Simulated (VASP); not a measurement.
# TiAu (P-6m2) in VASP: a series of runs, part 2 of 3

VASP 6.6.1. Earlier steps stand in the parts before.

### Step 3. Single point, r2SCAN (19.35 Å³/atom)

This run uses another cell than the first one, of 19.35 Å³/atom.

Input file POSCAR:

```
TiAu
1.0
    3.0828797151      0.0000000000      0.0000000000
   -1.5414398576      2.6698521501      0.0000000000
    0.0000000000      0.0000000000      4.7010222268
Ti Au
1 1
Direct
    0.0000000000      0.0000000000      0.0000000000
    0.3333333333      0.6666666667      0.5000000000
```

Input file INCAR.step1:

```
ALGO = Normal
EDIFF = 1E-5
ENCUT = 550
GGA = PE
GGA_COMPAT = F
ISMEAR = -1
LASPH = T
LCHARG = F
LREAL = F
LWAVE = T
NBANDS = 18
NELM = 120
PREC = Accurate
SIGMA = 0.05
```

Input file INCAR.step2:

```
ALGO = Normal
EDIFF = 1E-6
ENCUT = 550
GGA_COMPAT = F
ISIF = 2
ISMEAR = -1
ISTART = 1
LASPH = T
LCHARG = F
LMIXTAU = T
LREAL = F
LWAVE = F
METAGGA = R2SCAN
NBANDS = 18
NELM = 120
PREC = Accurate
SIGMA = 0.05
```

Input file KPOINTS:

```
k-points
0
Gamma
  13 13 7
```

Potentials or basis: VASP PAW PBE potentials, release 64 (Ti_sv, Au).

Command:

```console
cat potpaw_PBE.64/Ti_sv/POTCAR potpaw_PBE.64/Au/POTCAR > POTCAR
cp INCAR.step1 INCAR
mpirun -np 1 vasp_std > vasp.out
cp INCAR.step2 INCAR
mpirun -np 1 vasp_std > vasp.out
```

OUTCAR:

```text
EDIFF = 1E-6
   ENCUT = 550
   ISIF = 2
   ISMEAR = -1
   ISTART = 1
   LASPH = T
   LREAL = F
   METAGGA = R2SCAN
   NELM = 120
   PREC = Accurate

 ion  position               nearest neighbor table
   1  0.000  0.000  0.000-   2 2.95   2 2.95   2 2.95   2 2.95   2 2.95   2 2.95
   2  0.333  0.667  0.500-   1 2.95   1 2.95   1 2.95   1 2.95   1 2.95   1 2.95

  LATTYP: Found a hexagonal cell.
 ALAT       =     3.0828797151
 C/A-ratio  =     1.5248801968

  Lattice vectors:

 A1 = (   3.0828797151,   0.0000000000,   0.0000000000)
 A2 = (  -1.5414398576,   2.6698521501,   0.0000000000)
 A3 = (   0.0000000000,   0.0000000000,   4.7010222268)

Analysis of symmetry for initial positions (statically):
=====================================================================
 Subroutine PRICEL returns:
 Original cell was already a primitive cell.

 Routine SETGRP: Setting up the symmetry group for a
 hexagonal supercell.

 Subroutine GETGRP returns: Found 12 space group operations
 (whereof 12 operations were pure point group operations)
 out of a pool of 24 trial point group operations.

The static configuration has the point symmetry D_3h.

Analysis of symmetry for dynamics (positions and initial velocities):
=====================================================================
 Subroutine PRICEL returns:
 Original cell was already a primitive cell.

 Routine SETGRP: Setting up the symmetry group for a
 hexagonal supercell.

 Subroutine GETGRP returns: Found 12 space group operations
 (whereof 12 operations were pure point group operations)
 out of a pool of 24 trial point group operations.

The dynamic configuration has the point symmetry D_3h.

 Subroutine INISYM returns: Found 12 space group operations
 (whereof 12 operations are pure point group operations),
 and found     1 'primitive' translations

[... 94 lines left out ...]
   EDIFF  = 0.1E-05   stopping-criterion for ELM
   LREAL  =      F    real-space projection
[... 7 lines left out ...]
   TEBEG  =    0.0;   TEEND  =   0.0 temperature during run
   PSTRESS=    0.0 pullay stress
   NELECT =      23.0000    total number of electrons
   NUPDOWN=      -1.0000    fix difference up-down
   EMIN   =  10.00;   EMAX   =-10.00  energy-range for DOS
   EFERMI =   0.00;   METHOD = LEGACY
   ISMEAR =    -1;   SIGMA  =   0.05  broadening in eV -4-tet -1-fermi 0-gaus
   EFERMI_NEDOS =   21; number of points for ismear=-14 and -15
   IALGO  =     38    algorithm
   IMIX   =      4    mixing-type and parameters
     AMIX     =   0.40;   BMIX     =  1.00
     AMIX_MAG =   1.60;   BMIX_MAG =  1.00
  volume/ion in A,a.u.               =      19.35       130.56
  Fermi-wavevector in a.u.,A,eV,Ry     =   1.376487  2.601183 25.779178  1.894716
  Thomas-Fermi vector in A             =   2.501727
   LORBIT       =      0    0 simple, 1 ext, 2 COOP (PROOUT), +10 PAW based schemes
   METAGGA = R2SCAN    functional components
   LHFCALC =     F    Hartree Fock is set to
   AEXX    =    0.0000 exact exchange contribution
   IVDW    =     0    specifies the selected vdW correction
   LEPSILON=     F    determine dielectric tensor
   LRPA    =     F    only Hartree local field effects (RPA)
 non-spin polarized calculation
  energy-cutoff  :      550.00
  volume of cell :       38.69
 maximum number of plane-waves:      1146
 NGX is ok and might be reduce to    24
   NGX = 11   NGY = 11   NGZ = 17

 number of electron      22.9999992 magnetization

 Free energy of the ion-electron system (eV)
  ---------------------------------------------------
  ext. energy  EPLUGINS =         0.00000000
  ---------------------------------------------------
  free energy    TOTEN  =       -63.65528742 eV

  energy without entropy =      -63.62850508  energy(sigma->0) =      -63.64189625

 E-fermi :   7.6249     XC(G=0): -12.3564

 val. band max:        7.6194749193   @ k =   0.3077   0.1538   0.2857
 cond. band min:       7.6302369485   @ k =   0.3077   0.0769   0.2857
 fundamental gap:      0.0107620292
 Fermi energy:         7.6248876547

 k-point     1 :       0.0000    0.0000    0.0000
  band No.  band energies     occupation
      1     -52.0988      2.00000
      2     -27.3998      2.00000
      3     -27.0579      2.00000
      4     -27.0579      2.00000
      5      -0.6106      2.00000
      6       1.7944      2.00000
[... 481 lines left out ...]
      5       0.1554      2.00000
      6       2.1005      2.00000
[... 10 lines left out ...]
     17      14.5984      0.00000
     18      19.7108      0.00000

 [... further k-points ...]
[... 5 lines left out ...]
  --------------------------------------------------------------------------------------
  -------------------------------------------------------------------------------------
  Total       -2.5443028     -2.5443028     -3.9727764      0.0000000      0.0000000      0.0000000
  in kB     -105.3521223   -105.3521223   -164.5010239      0.0000000      0.0000000      0.0000000
  external PRESSURE =    -125.0684228 kB  Pullay stress =       0.0000000 kB

 VOLUME and BASIS-vectors are now :
 -----------------------------------------------------------------------------
  energy-cutoff  :      550.00
  volume of cell :       38.69
      direct lattice vectors                 reciprocal lattice vectors
     3.082879715  0.000000000  0.000000000     0.324372046  0.187276288  0.000000000
    -1.541439858  2.669852150  0.000000000     0.000000000  0.374552576  0.000000000
     0.000000000  0.000000000  4.701022227     0.000000000  0.000000000  0.212719692

 POSITION                                       TOTAL-FORCE (eV/Angst)
 -----------------------------------------------------------------------------------
      0.00000      0.00000      0.00000        -0.000000     -0.000000      0.000000
     -0.00000      1.77990      2.35051         0.000000      0.000000      0.000000
 -----------------------------------------------------------------------------------
    total drift:                                0.000000     -0.000000     -0.000000

  FREE ENERGIE OF THE ION-ELECTRON SYSTEM (eV)
  ---------------------------------------------------
  free  energy   TOTEN  =       -63.6552874175 eV

  energy  without entropy=      -63.6285050813  energy(sigma->0) =      -63.64189625
```

OSZICAR.step1:

```text
N       E                     dE             d eps       ncg     rms          rms(c)
DAV:   1     0.198465737651E+03    0.19847E+03   -0.11901E+04  3024   0.142E+03
DAV:   2    -0.137942349180E+01   -0.19985E+03   -0.19418E+03  3136   0.371E+02
DAV:   3    -0.125746235371E+02   -0.11195E+02   -0.10973E+02  4104   0.855E+01
DAV:   4    -0.128992477808E+02   -0.32462E+00   -0.32248E+00  3568   0.129E+01
DAV:   5    -0.129093207448E+02   -0.10073E-01   -0.10070E-01  3814   0.214E+00    0.951E+00
DAV:   6    -0.113522688603E+02    0.15571E+01   -0.61489E+00  3220   0.229E+01    0.357E+00
DAV:   7    -0.113055762061E+02    0.46693E-01   -0.13979E+00  3352   0.876E+00    0.376E+00
DAV:   8    -0.112380632526E+02    0.67513E-01   -0.31245E-01  3362   0.428E+00    0.184E+00
DAV:   9    -0.112351015865E+02    0.29617E-02   -0.27666E-02  3300   0.158E+00    0.206E-01
DAV:  10    -0.112346183189E+02    0.48327E-03   -0.48442E-03  3286   0.571E-01    0.100E-01
DAV:  11    -0.112346501056E+02   -0.31787E-04   -0.34584E-04  3980   0.179E-01    0.276E-02
DAV:  12    -0.112346490094E+02    0.10962E-05   -0.30193E-05  2718   0.538E-02
   1 F= -.11234649E+02 E0= -.11219430E+02  d E =-.304370E-01
```

Wall time 4.6 min (1 thread of Intel Xeon 8259CL, shared host); peak memory 0.22 GiB.

Results:

* Free energy: -63.6553 eV
* Pressure: -12.5 GPa
* Band gap on the k mesh: zero (an odd number of electrons rules out a gap without spin polarisation)

Levels at points of the mesh, in eV from the Fermi level:
```
           k point  band 9  band 10  band 11  band 12  band 13  band 14  band 15  band 16
(0.00, 0.00, 0.00)   -3.72    -3.72    -0.91     0.09     0.80     0.80     2.00     2.00
```

Caveat: the cell stands under tension; the PAW data sets were made with another functional, which shifts forces and pressure a little; spin-orbit coupling is left out, which moves the levels of the heavy elements.

### Step 4. Single point, r2SCAN (21.98 Å³/atom)

This run uses another cell than the first one, of 21.98 Å³/atom.

Input file POSCAR:

```
TiAu
1.0
    3.2170836695      0.0000000000      0.0000000000
   -1.6085418347      2.7860761838      0.0000000000
    0.0000000000      0.0000000000      4.9056671791
Ti Au
1 1
Direct
    0.0000000000      0.0000000000      0.0000000000
    0.3333333333      0.6666666667      0.5000000000
```

Input file INCAR.step1:

```
SYSTEM = TiAu
  PREC = Accurate
  ENCUT = 550
  ISMEAR = -1
  SIGMA = 0.05
  LREAL = .False.
  LASPH = .True.
  NELM = 120
  NBANDS = 18
  GGA = PE
  ALGO = Normal
  EDIFF = 1E-5
  LWAVE = .True.
  LCHARG = .False.
  GGA_COMPAT = .False.
```

Input file INCAR.step2:

```
SYSTEM = TiAu
  PREC = Accurate
  ENCUT = 550
  EDIFF = 1E-6
  ISMEAR = -1
  SIGMA = 0.05
  LREAL = .False.
  LASPH = .True.
  NELM = 120
  ALGO = Normal
  ISIF = 2
  LWAVE = .False.
  LCHARG = .True.
  METAGGA = R2SCAN
  LMIXTAU = .True.
  LELF = .True.
  LVHAR = .True.
  NBANDS = 18
  ISTART = 1
  GGA_COMPAT = .False.
```

Input file KPOINTS:

```
Automatic mesh
0
Gamma
  13 13 7
  0 0 0
```

Potentials or basis: VASP PAW PBE potentials, release 64 (Ti_sv, Au).

Command:

```console
cat potpaw_PBE.64/Ti_sv/POTCAR potpaw_PBE.64/Au/POTCAR > POTCAR
cp INCAR.step1 INCAR
mpirun -np 1 vasp_std > vasp.out
cp INCAR.step2 INCAR
mpirun -np 1 vasp_std > vasp.out
```

OUTCAR:

```text
SYSTEM = TiAu
   PREC = Accurate
   ENCUT = 550
   EDIFF = 1E-6
   ISMEAR = -1
   LREAL = .False.
   LASPH = .True.
   NELM = 120
   ISIF = 2
   METAGGA = R2SCAN
   ISTART = 1

 ion  position               nearest neighbor table
   1  0.000  0.000  0.000-   2 3.08   2 3.08   2 3.08   2 3.08   2 3.08   2 3.08
   2  0.333  0.667  0.500-   1 3.08   1 3.08   1 3.08   1 3.08   1 3.08   1 3.08

  LATTYP: Found a hexagonal cell.
 ALAT       =     3.2170836695
 C/A-ratio  =     1.5248801968

  Lattice vectors:

 A1 = (   3.2170836695,   0.0000000000,   0.0000000000)
 A2 = (  -1.6085418347,   2.7860761838,   0.0000000000)
 A3 = (   0.0000000000,   0.0000000000,   4.9056671791)

Analysis of symmetry for initial positions (statically):
=====================================================================
 Subroutine PRICEL returns:
 Original cell was already a primitive cell.

 Routine SETGRP: Setting up the symmetry group for a
 hexagonal supercell.

 Subroutine GETGRP returns: Found 12 space group operations
[... 156 lines left out ...]

 Free energy of the ion-electron system (eV)
  ---------------------------------------------------
  ext. energy  EPLUGINS =         0.00000000
  ---------------------------------------------------
  free energy    TOTEN  =       -63.12063230 eV

  energy without entropy =      -63.09120245  energy(sigma->0) =      -63.10591738

 E-fermi :   6.1892     XC(G=0): -11.6140

 val. band max:        6.1885590013   @ k =   0.3077   0.0769   0.2857
 cond. band min:       6.2154960626   @ k =   0.3077   0.0000   0.2857
 fundamental gap:      0.0269370613
 Fermi energy:         6.1892251182

 k-point     1 :       0.0000    0.0000    0.0000
  band No.  band energies     occupation
      1     -53.8074      2.00000
      2     -29.0980      2.00000
      3     -28.8019      2.00000
      4     -28.8019      2.00000
      5      -1.1806      2.00000
      6       1.0461      2.00000
[... 481 lines left out ...]
      5      -0.4939      2.00000
      6       1.3055      2.00000
[... 10 lines left out ...]
     17      12.1940      0.00000
     18      17.1908      0.00000

 [... further k-points ...]
[... 5 lines left out ...]
  --------------------------------------------------------------------------------------
  -------------------------------------------------------------------------------------
  Total       -4.5367835     -4.5367835     -6.5603578     -0.0000000     -0.0000000     -0.0000000
  in kB     -165.3123156   -165.3123156   -239.0477644     -0.0000000     -0.0000000     -0.0000000
  external PRESSURE =    -189.8907985 kB  Pullay stress =       0.0000000 kB

 VOLUME and BASIS-vectors are now :
 -----------------------------------------------------------------------------
  energy-cutoff  :      550.00
  volume of cell :       43.97
      direct lattice vectors                 reciprocal lattice vectors
     3.217083670  0.000000000  0.000000000     0.310840532  0.179463865  0.000000000
    -1.608541835  2.786076184  0.000000000     0.000000000  0.358927730  0.000000000
     0.000000000  0.000000000  4.905667179     0.000000000  0.000000000  0.203845871

 POSITION                                       TOTAL-FORCE (eV/Angst)
 -----------------------------------------------------------------------------------
      0.00000      0.00000      0.00000         0.000000      0.000000      0.000000
     -0.00000      1.85738      2.45283        -0.000000      0.000000      0.000000
 -----------------------------------------------------------------------------------
    total drift:                                0.000000     -0.000000     -0.000000

  FREE ENERGIE OF THE ION-ELECTRON SYSTEM (eV)
  ---------------------------------------------------
  free  energy   TOTEN  =       -63.1206323035 eV

  energy  without entropy=      -63.0912024550  energy(sigma->0) =      -63.10591738
```

OUTCAR.step1:

```text
SYSTEM = TiAu
   PREC = Accurate
   ENCUT = 550
   ISMEAR = -1
   LREAL = .False.
   LASPH = .True.
[... 726 lines left out ...]
      0.00000      0.00000      0.00000        -0.000000      0.000000      0.000000
     -0.00000      1.85738      2.45283         0.000000      0.000000      0.000000
 -----------------------------------------------------------------------------------
    total drift:                                0.000000     -0.000000     -0.000000

  FREE ENERGIE OF THE ION-ELECTRON SYSTEM (eV)
  ---------------------------------------------------
  free  energy   TOTEN  =       -10.7652873002 eV

  energy  without entropy=      -10.7317432224  energy(sigma->0) =      -10.74851526
```

OSZICAR.step1:

```text
N       E                     dE             d eps       ncg     rms          rms(c)
DAV:   1     0.192486321569E+03    0.19249E+03   -0.11767E+04  3024   0.138E+03
DAV:   2    -0.748833063137E+00   -0.19324E+03   -0.18755E+03  3158   0.358E+02
DAV:   3    -0.122826172810E+02   -0.11534E+02   -0.11289E+02  4184   0.845E+01
DAV:   4    -0.126253404386E+02   -0.34272E+00   -0.34051E+00  3648   0.131E+01
DAV:   5    -0.126359990860E+02   -0.10659E-01   -0.10656E-01  3902   0.214E+00    0.869E+00
DAV:   6    -0.110751101376E+02    0.15609E+01   -0.10528E+01  3256   0.256E+01    0.432E+00
DAV:   7    -0.108835419264E+02    0.19157E+00   -0.44364E+00  3356   0.146E+01    0.388E+00
DAV:   8    -0.107713740929E+02    0.11217E+00   -0.42674E-01  3338   0.471E+00    0.183E+00
DAV:   9    -0.107679053129E+02    0.34688E-02   -0.69732E-02  3548   0.191E+00    0.417E-01
DAV:  10    -0.107654739777E+02    0.24313E-02   -0.92425E-03  3276   0.705E-01    0.170E-01
DAV:  11    -0.107653138554E+02    0.16012E-03   -0.12866E-03  4110   0.285E-01    0.526E-02
DAV:  12    -0.107652881988E+02    0.25657E-04   -0.12933E-04  3382   0.869E-02    0.147E-02
DAV:  13    -0.107652873002E+02    0.89860E-06   -0.16630E-05  1952   0.276E-02
   1 F= -.10765287E+02 E0= -.10748515E+02  d E =-.335441E-01
```

Wall time 7.7 min (1 thread of Intel Xeon 8259CL, shared host); peak memory 0.23 GiB.

Results:

```yaml
Free_energy: -63.1206 eV
Pressure: -19.0 GPa
Band_gap_on_the_k_mesh: zero (an odd number of electrons rules out a gap without spin polarisation)
```

Levels at points of the mesh, in eV from the Fermi level:
```
           k point  band 8  band 9  band 10  band 11  band 12  band 13  band 14  band 15  band 16  band 17
(0.00, 0.00, 0.00)   -4.02   -3.41    -3.41    -0.87     0.20     0.68     0.68     1.65     1.65     4.96
```

Caveat: the cell stands under tension; the PAW data sets were made with another functional, which shifts forces and pressure a little; spin-orbit coupling is left out, which moves the levels of the heavy elements.

(Part 2 of 3 ends here.)
